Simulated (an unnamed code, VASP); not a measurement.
## MgB2C2 (Pnnm) in two plane-wave programs

Wanted: the spread between two codes on one cell, functional and k mesh. Of the first pair: The structure shown is the start of the unnamed-code relaxation below; VASP solves that cell, so the two are compared at the walk's first step.

Program: the unnamed code. Level of theory: plane waves, with VASP 6.6.1 beside it; PBE0. Results are calculated unless marked as measured.

## (1) Starting point

Symmetry: Pnnm, No. 58, orthorhombic system. The conventional cell has a = 4.617 Å, b = 7.171 Å, c = 2.766 Å, α = 90.00°, β = 90.00°, γ = 90.00°. Nearest to Mg lie 6 C at 2.33 to 2.39 Å and 6 B at 2.42 to 2.44 Å. B has 3 C at 1.57 to 1.59 Å and 3 Mg at 2.42 to 2.44 Å nearest. Nearest to C lie 3 B at 1.57 to 1.59 Å and 3 Mg at 2.33 to 2.39 Å. Farther neighbours are not listed.

## (2) the unnamed code: relaxation, PBE0

The unnamed code runs on its PAW soft_1 files.

The two programs are compared at the cell with which this relaxation starts, whose forces are those of its first step.

The input, input.yaml:

```yaml
crystal:
  lattice:
    - [4.61713647, 7.17054466, 0.0]
    - [-4.61713647, 7.17054466, 0.0]
    - [0.0, 0.0, 2.765922913333]
  atoms:
    - { symbol: Mg, position: [0.0, 0.5, 0.5] }
    - { symbol: Mg, position: [0.5, 0.0, 0.5] }
    - { symbol: Mg, position: [0.0, 0.0, 0.0] }
    - { symbol: Mg, position: [0.5, 0.5, 0.0] }
    - { symbol: B, position: [0.306868, 0.422731, 0.5] }
    - { symbol: B, position: [0.806868, 0.922731, 0.5] }
    - { symbol: B, position: [0.193132, 0.077269, 0.5] }
    - { symbol: B, position: [0.693132, 0.577269, 0.5] }
    - { symbol: B, position: [0.422731, 0.806868, 0.0] }
    - { symbol: B, position: [0.922731, 0.306868, 0.0] }
    - { symbol: B, position: [0.077269, 0.693132, 0.0] }
    - { symbol: B, position: [0.577269, 0.193132, 0.0] }
    - { symbol: C, position: [0.002565, 0.218251, 0.5] }
    - { symbol: C, position: [0.502565, 0.718251, 0.5] }
    - { symbol: C, position: [0.497435, 0.281749, 0.5] }
    - { symbol: C, position: [0.997435, 0.781749, 0.5] }
    - { symbol: C, position: [0.218251, 0.502565, 0.0] }
    - { symbol: C, position: [0.718251, 0.002565, 0.0] }
    - { symbol: C, position: [0.281749, 0.997435, 0.0] }
    - { symbol: C, position: [0.781749, 0.497435, 0.0] }
basis:
  ecutwfc: 420.0
  ecutrho_ratio: 4
  xc_grid: 2
  fft_grid_basis: typed
  precision: f64
kpoints:
  mp_grid: { grid: [1, 1, 3] }
hamiltonian:
  xc: pbe0
  pseudopotentials:
    kind: paw
    paw:
      folder: soft_1
      B: "soft_1/B.paw"
      C: "soft_1/C.paw"
      Mg: "soft_1/Mg.paw"
scf:
  max_iter: 80
  occupations: { method: fixed }
relax:
  f_tol: 0.03
  max_steps: 45
output:
  forces: true
checkpoint:
  write: "../host.hrelax.run"
  compress: false
  write_wavefunctions: true
  write_every: 100000
```

Command:

```
dft run input.yaml --threads 4 --pin off --max-ram 9420MiB --backend cpu --events-out ev --progress --plain --runs-dir out
```

Numbers of over 12 decimals in the logs are rounded to 6 here.

The log of the run:

```text
Engine: dft, aarch64-unknown-linux-gnu
Pseudopotentials: kind: paw
Pseudopotential: Mg, paw, valence charge 10, recommended cutoff 420 eV (normal), soft_1/Mg.paw
Pseudopotential: B, paw, valence charge 3, recommended cutoff 420 eV (normal), soft_1/B.paw
Pseudopotential: C, paw, valence charge 4, recommended cutoff 420 eV (normal), soft_1/C.paw
Functional definition: PBE0
  parameter a = 0.25
  parameter kappa = 0.804
  parameter beta = 0.066725
  exchange = (1 - a)*pbe_x(kappa = kappa, mu = beta*pi^2/3) + a*exact_x
  correlation = pbe_c(beta = beta)
davidson cushion auto → on  (no smearing: the cushion is to keep the highest requested band from converging to the state above it; pin scf.eigensolver.cushion to override)
Crystal: 20 atoms, lattice volume = 183.145 Å³
Basis set: ecut = 420 eV, 3581 PW (Γ), exchange–correlation on 120×120×40 points (8 copies of the dense FFT grid, shifted against one another)
Bands: 68, of which v1, the nominal top of the filled ones, is band 48 counted from 1 (47 counted from 0)
Symmetry: 16 space group operations
Space group: Pnnm (ITA 58), of the structure as read, at distance tolerance 5.7e-5 Å
k-points: 2 of 3
Non-local potential: Mg, projectors of the file, l = 0: 3, l = 1: 2, l = 2: 1
Non-local potential: B, projectors of the file, l = 0: 2, l = 1: 2, l = 2: 1
Non-local potential: C, projectors of the file, l = 0: 2, l = 1: 2, l = 2: 1
PAW form: soft (Blöchl's): semilocal exchange-correlation on the pseudo side does not see the compensation charge
PAW frozen core: Mg, regenerated for the run's functional, and the local potential with it (the file was generated under x = pbe(κ = 0.804, μ = 0.219515), c = pbe(β = 0.066725))
PAW frozen core: B, regenerated for the run's functional, and the local potential with it (the file was generated under x = pbe(κ = 0.804, μ = 0.219515), c = pbe(β = 0.066725))
PAW frozen core: C, regenerated for the run's functional, and the local potential with it (the file was generated under x = pbe(κ = 0.804, μ = 0.219515), c = pbe(β = 0.066725))
PAW one-centre angular grid: Mg, 110 points (default); XC on 64 Gauss nodes
PAW one-centre angular grid: B, 110 points (default); XC on 64 Gauss nodes
PAW one-centre angular grid: C, 110 points (default); XC on 64 Gauss nodes
Initial density: superposition of atomic densities (chi_scale 0.1, normalization cell, long waves kept (reshape's long-wave potential 0.01 eV rms))
Initial wavefunctions: pseudopotential atomic-orbital guess
Functional: x = pbe(κ = 0.804, μ = 0.219515), c = pbe(β = 0.066725), warm-up for x = 0.75 pbe(κ = 0.804, μ = 0.219515) + 0.25 exact, c = pbe(β = 0.066725)
SCF iter   1: F=—  HF=-10962.505020 eV  |F-HF|=—  |Δ(HF+E_count)|=         —  Δρ=1.11e-1  dr2=2.79e1  ethr=1.00e-1  ⟨swp⟩=5.0  Hψ=464  notcnv=0
preconditioner: auto → none  [insulator: Δε(μ)=3.007 eV  Ē_g=13.211 eV  n_scr=48 (ndim 8)  ℏωp=22.0 eV  f_vac=0.000]
iter 2 solved again at ethr=2.37e-3 eV; its pass at ethr=2.91e-2 eV (dr2=2.28e0 eV) is discarded
SCF iter   2: F=—  HF=-10953.536334 eV  |F-HF|=—  |Δ(HF+E_count)|=    8.97e0  Δρ=4.45e-2  dr2=2.34e0  ethr=2.37e-3  ⟨swp⟩=3.5  Hψ=687  notcnv=0
SCF iter   3: F=—  HF=-10952.999445 eV  |F-HF|=—  |Δ(HF+E_count)|=   5.37e-1  Δρ=1.57e-2  dr2=2.72e-1  ethr=2.37e-3  ⟨swp⟩=3.0  Hψ=344  notcnv=0
SCF iter   4: F=—  HF=-10952.993730 eV  |F-HF|=—  |Δ(HF+E_count)|=   5.72e-3  Δρ=4.48e-3  dr2=1.57e-2  ethr=2.83e-4  ⟨swp⟩=3.0  Hψ=310  notcnv=0
SCF iter   5: F=—  HF=-10952.999823 eV  |F-HF|=—  |Δ(HF+E_count)|=   6.09e-3  Δρ=6.36e-4  dr2=3.48e-4  ethr=1.63e-5  ⟨swp⟩=3.5  Hψ=357  notcnv=0
SCF iter   6: F=—  HF=-10953.000021 eV  |F-HF|=—  |Δ(HF+E_count)|=   1.99e-4  Δρ=1.26e-4  dr2=1.40e-5  ethr=3.62e-7  ⟨swp⟩=4.0  Hψ=416  notcnv=0
SCF iter   7: F=—  HF=-10953.000027 eV  |F-HF|=—  |Δ(HF+E_count)|=   6.15e-6  Δρ=2.81e-5  dr2=8.75e-7  ethr=1.46e-8  ⟨swp⟩=4.0  Hψ=420  notcnv=0
SCF iter   8: F=-10953.000028 eV  HF=-10953.000028 eV  |F-HF|=1.23e-9  |Δ(HF+E_count)|=   1.35e-7  Δρ=4.79e-6  dr2=2.36e-8  ethr=9.11e-10  ⟨swp⟩=3.0  Hψ=373  notcnv=0
SCF 1 converged in 8 iterations: F = -10953.000028 eV  dr2 = 2.36e-8
  greatest PAW one-centre occupation: 1.000 electrons in one spin orbital (limit 2), on the Mg atom at site 1 (counted from 0), in its partial waves of l = 0
Initial density: handed on by an earlier stage of this run
Initial wavefunctions: those handed on with the density
Functional: x = 0.75 pbe(κ = 0.804, μ = 0.219515) + 0.25 exact, c = pbe(β = 0.066725)
Frozen-core exchange: fock
iter 1 solved again at ethr=3.92e-5 eV; its pass at ethr=1.00e-1 eV (dr2=3.76e-2 eV) is discarded
[...]
SCF 6 converged in 7 iterations: F = -10957.201257 eV  dr2 = 8.79e-7
  Residual-converged pass: ⟨swp⟩=2.0  Hψ=210  notcnv=0  max |occ|·‖R‖ = 2.6e-5 eV (tolerance 2.7e-5 eV)  dr2=8.79e-7  dr2_onsite=3.11e-8  max |Δocc| = 0.0e0
hybrid outer 1: dexx = +1.795e-2 eV, tail = 3.04e-5 eV
Frozen-core exchange: fock
[...]
preconditioner: auto → none  [insulator: Δε(μ)=3.262 eV  Ē_g=14.899 eV  n_scr=48 (ndim 8)  ℏωp=22.0 eV  f_vac=0.004]
[...]
SCF 7 converged in 2 iterations: F = -10957.201403 eV  dr2 = 9.34e-8
[...]
iter 4 solved again at ethr=1.50e-8 eV; its pass at ethr=3.44e-7 eV (dr2=1.44e-5 eV) is discarded
SCF iter   4: F=—  HF=-10957.202269 eV  |F-HF|=—  |Δ(HF+E_count)|=   4.89e-4  Δρ=1.62e-4  dr2=1.43e-4  ethr=1.50e-8  ⟨swp⟩=3.5  Hψ=719  notcnv=0
SCF iter   5: F=—  HF=-10957.203171 eV  |F-HF|=—  |Δ(HF+E_count)|=   9.02e-4  Δρ=1.94e-4  dr2=4.01e-5  ethr=1.50e-8  ⟨swp⟩=4.0  Hψ=468  notcnv=0
SCF iter   6: F=—  HF=-10957.203157 eV  |F-HF|=—  |Δ(HF+E_count)|=   1.31e-5  Δρ=2.51e-5  dr2=8.73e-6  ethr=1.50e-8  ⟨swp⟩=3.0  Hψ=385  notcnv=0
SCF iter   7: F=-10957.203205 eV  HF=-10957.203205 eV  |F-HF|=8.28e-7  |Δ(HF+E_count)|=   4.79e-5  Δρ=4.34e-5  dr2=2.03e-6  ethr=4.74e-10  ⟨swp⟩=5.0  Hψ=484  notcnv=0
SCF 8 stopped early in 7 iterations: F = -10957.203205 eV  dr2 = 2.03e-6
  Residual-converged pass: ⟨swp⟩=3.0  Hψ=285  notcnv=0  max |occ|·‖R‖ = 6.5e-6 eV (tolerance 6.7e-6 eV)  dr2=2.03e-6  dr2_onsite=6.48e-8  max |Δocc| = 0.0e0
hybrid outer 1: dexx = +3.553e-2 eV, tail = 5.87e-5 eV
Frozen-core exchange: fock
SCF iter   1: F=—  HF=-10957.203424 eV  |F-HF|=—  |Δ(HF+E_count)|=         —  Δρ=3.12e-5  dr2=9.63e-7  ethr=3.06e-7  ⟨swp⟩=3.0  Hψ=346  notcnv=0
preconditioner: auto → none  [insulator: Δε(μ)=3.253 eV  Ē_g=14.902 eV  n_scr=48 (ndim 8)  ℏωp=22.0 eV  f_vac=0.004]
SCF iter   2: F=—  HF=-10957.203425 eV  |F-HF|=—  |Δ(HF+E_count)|=   5.67e-7  Δρ=1.46e-5  dr2=1.29e-7  ethr=8.40e-10  ⟨swp⟩=4.0  Hψ=400  notcnv=0
SCF iter   3: F=-10957.203425 eV  HF=-10957.203425 eV  |F-HF|=1.38e-8  |Δ(HF+E_count)|=   1.18e-8  Δρ=6.78e-6  dr2=1.90e-8  ethr=1.33e-10  ⟨swp⟩=3.0  Hψ=311  notcnv=0
SCF 9 converged in 3 iterations: F = -10957.203425 eV  dr2 = 1.90e-8
  Residual-converged pass: ⟨swp⟩=3.0  Hψ=288  notcnv=0  max |occ|·‖R‖ = 5.8e-6 eV (tolerance 6.7e-6 eV)  dr2=1.89e-8  dr2_onsite=2.77e-9  max |Δocc| = 0.0e0
hybrid outer 2: dexx = +9.701e-7 eV, tail = 5.79e-8 eV, Δε = 3.67e-4 eV (about 1.23e-5 eV left of the loop's levels), ΔF = 7.66e-3 eV/Å (tail 9.00e-4)
relax step   4: F+E_penalty+E_count = -10957.20342535 eV  Δ(F+E_penalty+E_count) = -2.022e-3 eV  max|allowed force component| = 1.252e-2 eV/Å  Δτ_max = 0.0123 Å  (10 SCF iters, accepted)
hybrid SCF converged: 2 outer / 10 inner (+0 warm-up), last move |dexx| = 9.70e-7 eV, tail = 5.79e-8 eV
Stability not checked: this state was not tested for a lower state beside it, because the functional holds exact exchange (a hybrid, or Hartree-Fock), whose exchange loop this test does not read (fock_operator; see scf.lower_state_search)
Free energy (F): -10957.203425 eV
Frozen-core exchange: fock
Harris-Foulkes:  -10957.203425 eV  (|F-HF|=1.38e-8)
Internal energy: -10957.203425 eV  (E = F + TS)
E sigma→0 (E₀):  -10957.203425 eV
Fermi energy:    7.177706 eV
--- Per-component energies (eV) ---
  E_band       = -1471.219803
  E_kinetic    = 1389.389315
  E_local      = -7867.018236  (includes V_loc(G=0)·N_el)
  E_nonlocal   = 1020.999842
  E_hartree    = 2702.879780
  E_xc         = -584.526547
  E_vxc        = -713.894739  (∫ρ·V_xc dr)
  E_exx        = -361.323696  (= α·E_x^exact, valence–valence)
  E_paw        = -2434.813983  (= ΣΔE_a)
  E_vpaw       = 16.193697  (= ΣTr[D̂ρ^β])
  E_aug_tail   = -0.000342  (compensation charges beyond the density's cutoff)
  E_ewald      = -4822.411869
  E_core_change = -0.377696  (= ΣΔE_core)
  E_smearing   = -0.000000  (= −TS)
  E_closure    = 0.000005  (closes the sum)
  Σ components = -10957.203425   (vs F -10957.203425, Δ=0.00e0)
--- Forces (eV/Å), atoms counted from 1 ---
  atom   1  Mg     0.00000000    -0.00000000    -0.00000000
  atom   2  Mg     0.00000000    -0.00000000    -0.00000000
  atom   3  Mg     0.00000000    -0.00000000    -0.00000000
  atom   4  Mg    -0.00000000    -0.00000000    -0.00000000
  atom   5  B      0.01118057     0.00364603    -0.00000000
  atom   6  B      0.01118057     0.00364603    -0.00000000
  atom   7  B     -0.01118057    -0.00364603    -0.00000000
  atom   8  B     -0.01118057    -0.00364603    -0.00000000
  atom   9  B     -0.01118057     0.00364603    -0.00000000
  atom  10  B     -0.01118057     0.00364603    -0.00000000
  atom  11  B      0.01118057    -0.00364603    -0.00000000
  atom  12  B      0.01118057    -0.00364603    -0.00000000
  atom  13  C      0.01251802     0.01019362     0.00000000
  atom  14  C      0.01251802     0.01019362     0.00000000
  atom  15  C     -0.01251802    -0.01019362     0.00000000
  atom  16  C     -0.01251802    -0.01019362     0.00000000
  atom  17  C     -0.01251802     0.01019362     0.00000000
  atom  18  C     -0.01251802     0.01019362     0.00000000
  atom  19  C      0.01251802    -0.01019362     0.00000000
  atom  20  C      0.01251802    -0.01019362     0.00000000
  max |Σ_I F_I| component: 3.47e-18 eV/Å
--- Band table (eV) ---
  k-point 0: bands = [... 44 lower, 6.1467, 6.4713, 6.5635, 7.1777, 10.6466, 11.4382, 13.0294, 13.7812, ... 9 higher]
  k-point 1: bands = [... 44 lower, 5.0524, 5.0524, 6.1868, 6.2159, 10.4310, 11.4230, 11.9509, 11.9509, ... 9 higher]
  guard bands above this table: 7 of the run's 68 bands. The solve was not asked for them (output.publish_guard_bands: true or output.eigenvalues: true publishes all)
--- Relaxed structure (4 steps of the walk, 4 accepted, 0 SCFs on fresh bases) ---
  F+E_penalty+E_count = -10957.20342535 eV   max|allowed force component| = 1.252e-2 eV/Å
  atoms:
    - { symbol: Mg, position: [0.0, 0.5, 0.5] }
    - { symbol: Mg, position: [0.5, 0.0, 0.5] }
    - { symbol: Mg, position: [0, 0, 0.0] }
    - { symbol: Mg, position: [0.5, 0.5, 0.0] }
    - { symbol: B, position: [0.303474, 0.427644, 0.5] }
    - { symbol: B, position: [0.803474, 0.927644, 0.5] }
    - { symbol: B, position: [0.196526, 0.072356, 0.5] }
    - { symbol: B, position: [0.696526, 0.572356, 0.5] }
    - { symbol: B, position: [0.427644, 0.803474, 0.0] }
    - { symbol: B, position: [0.927644, 0.303474, 0.0] }
    - { symbol: B, position: [0.072356, 0.696526, 0.0] }
    - { symbol: B, position: [0.572356, 0.196526, 0.0] }
    - { symbol: C, position: [0.00525485, 0.214780, 0.5] }
    - { symbol: C, position: [0.505255, 0.714780, 0.5] }
    - { symbol: C, position: [0.494745, 0.285220, 0.5] }
    - { symbol: C, position: [0.994745, 0.785220, 0.5] }
    - { symbol: C, position: [0.214780, 0.505255, 0.0] }
    - { symbol: C, position: [0.714780, 0.00525485, 0.0] }
    - { symbol: C, position: [0.285220, 0.994745, 0.0] }
    - { symbol: C, position: [0.785220, 0.494745, 0.0] }
```

The job ended after 34 s (4 threads of Arm Neoverse N1, shared host; peak memory 0.85 GiB).

(Part 1 of 2 ends here.)

[Lines on the potential files, build, host, timing and source positions are cut from VASP's logs without a mark.]

[Logs are printed without paths, hosts, clocks, repeated set-up lines and the standing remarks that a program may print on its own settings, such as how far it seeks lower states.]

[Hosts, paths, dates, database ids (printed as entryN), source tags and the programs' standing remarks are cut or masked in the printed files.]

[VASP runs that did not converge can be left out without a line of their own.]
